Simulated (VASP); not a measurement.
## La4Si3Ru4 (a cell with a defect): single point with PBE

Crystal: La4Si3Ru4 (a cell with a defect).

```
CELL_PARAMETERS angstrom
-4.27951 -4.27951 0.00000
-4.27951 4.27951 0.00000
0.00000 0.00000 -7.19315
ATOMIC_POSITIONS crystal
Si 0.75621 0.99675 0.83059
Si 0.25200 0.49310 0.83056
Si 0.67168 0.58054 0.22872
La 0.73383 0.07666 0.28524
La 0.17590 0.51506 0.28530
La 0.75430 0.49484 0.70152
La 0.25911 0.98989 0.68859
Ru 0.03159 0.21733 0.00092
Ru 0.49970 0.74941 0.98268
Ru 0.99747 0.73475 0.99876
Ru 0.51416 0.25130 0.99814
```

```json
{"Program": "VASP 6.6.1", "Task": "single point", "Functional": "PBE", "Potentials or basis": "VASP PAW PBE potentials, release 64 (Si, La, Ru_pv)", "Cutoff": "520 eV", "k mesh": "2 × 2 × 2", "Occupations": "fermi-dirac, width 0.1 eV", "Spin": "no spin polarisation"}
```

| Quantity | Value |
| --- | --- |
| Pressure | -1.8 GPa |
| Largest force | 1.188 eV/Å |
| Band gap on the k mesh | none (metal or under the smearing width) |

Forces on the atoms (eV/Å):
```
Si  -0.045  0.193 -0.045
Si   0.040  0.194 -0.051
Si   0.011 -0.952  0.711
La   0.262 -0.305 -0.116
La  -0.254 -0.276 -0.117
La  -0.003  0.128 -0.006
La  -0.002  0.228 -0.088
Ru   0.000  0.048 -0.096
Ru  -0.003  0.323  0.032
Ru   0.195  0.215 -0.109
Ru  -0.201  0.203 -0.116
```

Stress tensor (GPa, compression positive):
```
-1.27 -0.03 -0.01
-0.03 -1.97  0.84
-0.01  0.84 -2.01
```

Levels at points of the mesh, in eV from the Fermi level:
```tsv
k point	band 53	band 54	band 55	band 56	band 57	band 58	band 59	band 60
(0.00, 0.00, 0.00)	-0.35	-0.19	-0.07	0.34	0.43	0.55	0.60	0.70
(0.50, 0.00, 0.00)	-0.69	-0.55	-0.26	-0.12	0.28	0.39	0.50	0.59
(0.00, 0.50, 0.00)	-0.68	-0.56	-0.26	-0.11	0.27	0.41	0.51	0.57
(0.50, 0.50, 0.00)	-1.00	-0.80	-0.78	-0.55	-0.36	-0.20	0.04	1.01
(0.00, 0.00, 0.50)	-0.39	-0.23	-0.19	-0.14	0.39	0.41	0.51	0.80
(0.50, 0.00, 0.50)	-0.81	-0.75	-0.36	-0.23	0.26	0.46	0.56	0.80
(0.00, 0.50, 0.50)	-0.81	-0.75	-0.36	-0.23	0.27	0.45	0.54	0.80
(0.50, 0.50, 0.50)	-1.02	-0.77	-0.69	-0.60	0.26	0.28	0.61	0.73
```

Run time: 27 min on 1 thread of Intel(R) Xeon(R) Platinum 8259CL CPU @ 2.50GHz (Skylake/Cascade Lake), on a shared host, peak memory 0.43 GiB.

Caveat: the k mesh is coarse (spacing up to 0.52 Å⁻¹), so the values aren't converged. Spin-orbit coupling is left out, which matters for the levels of La.
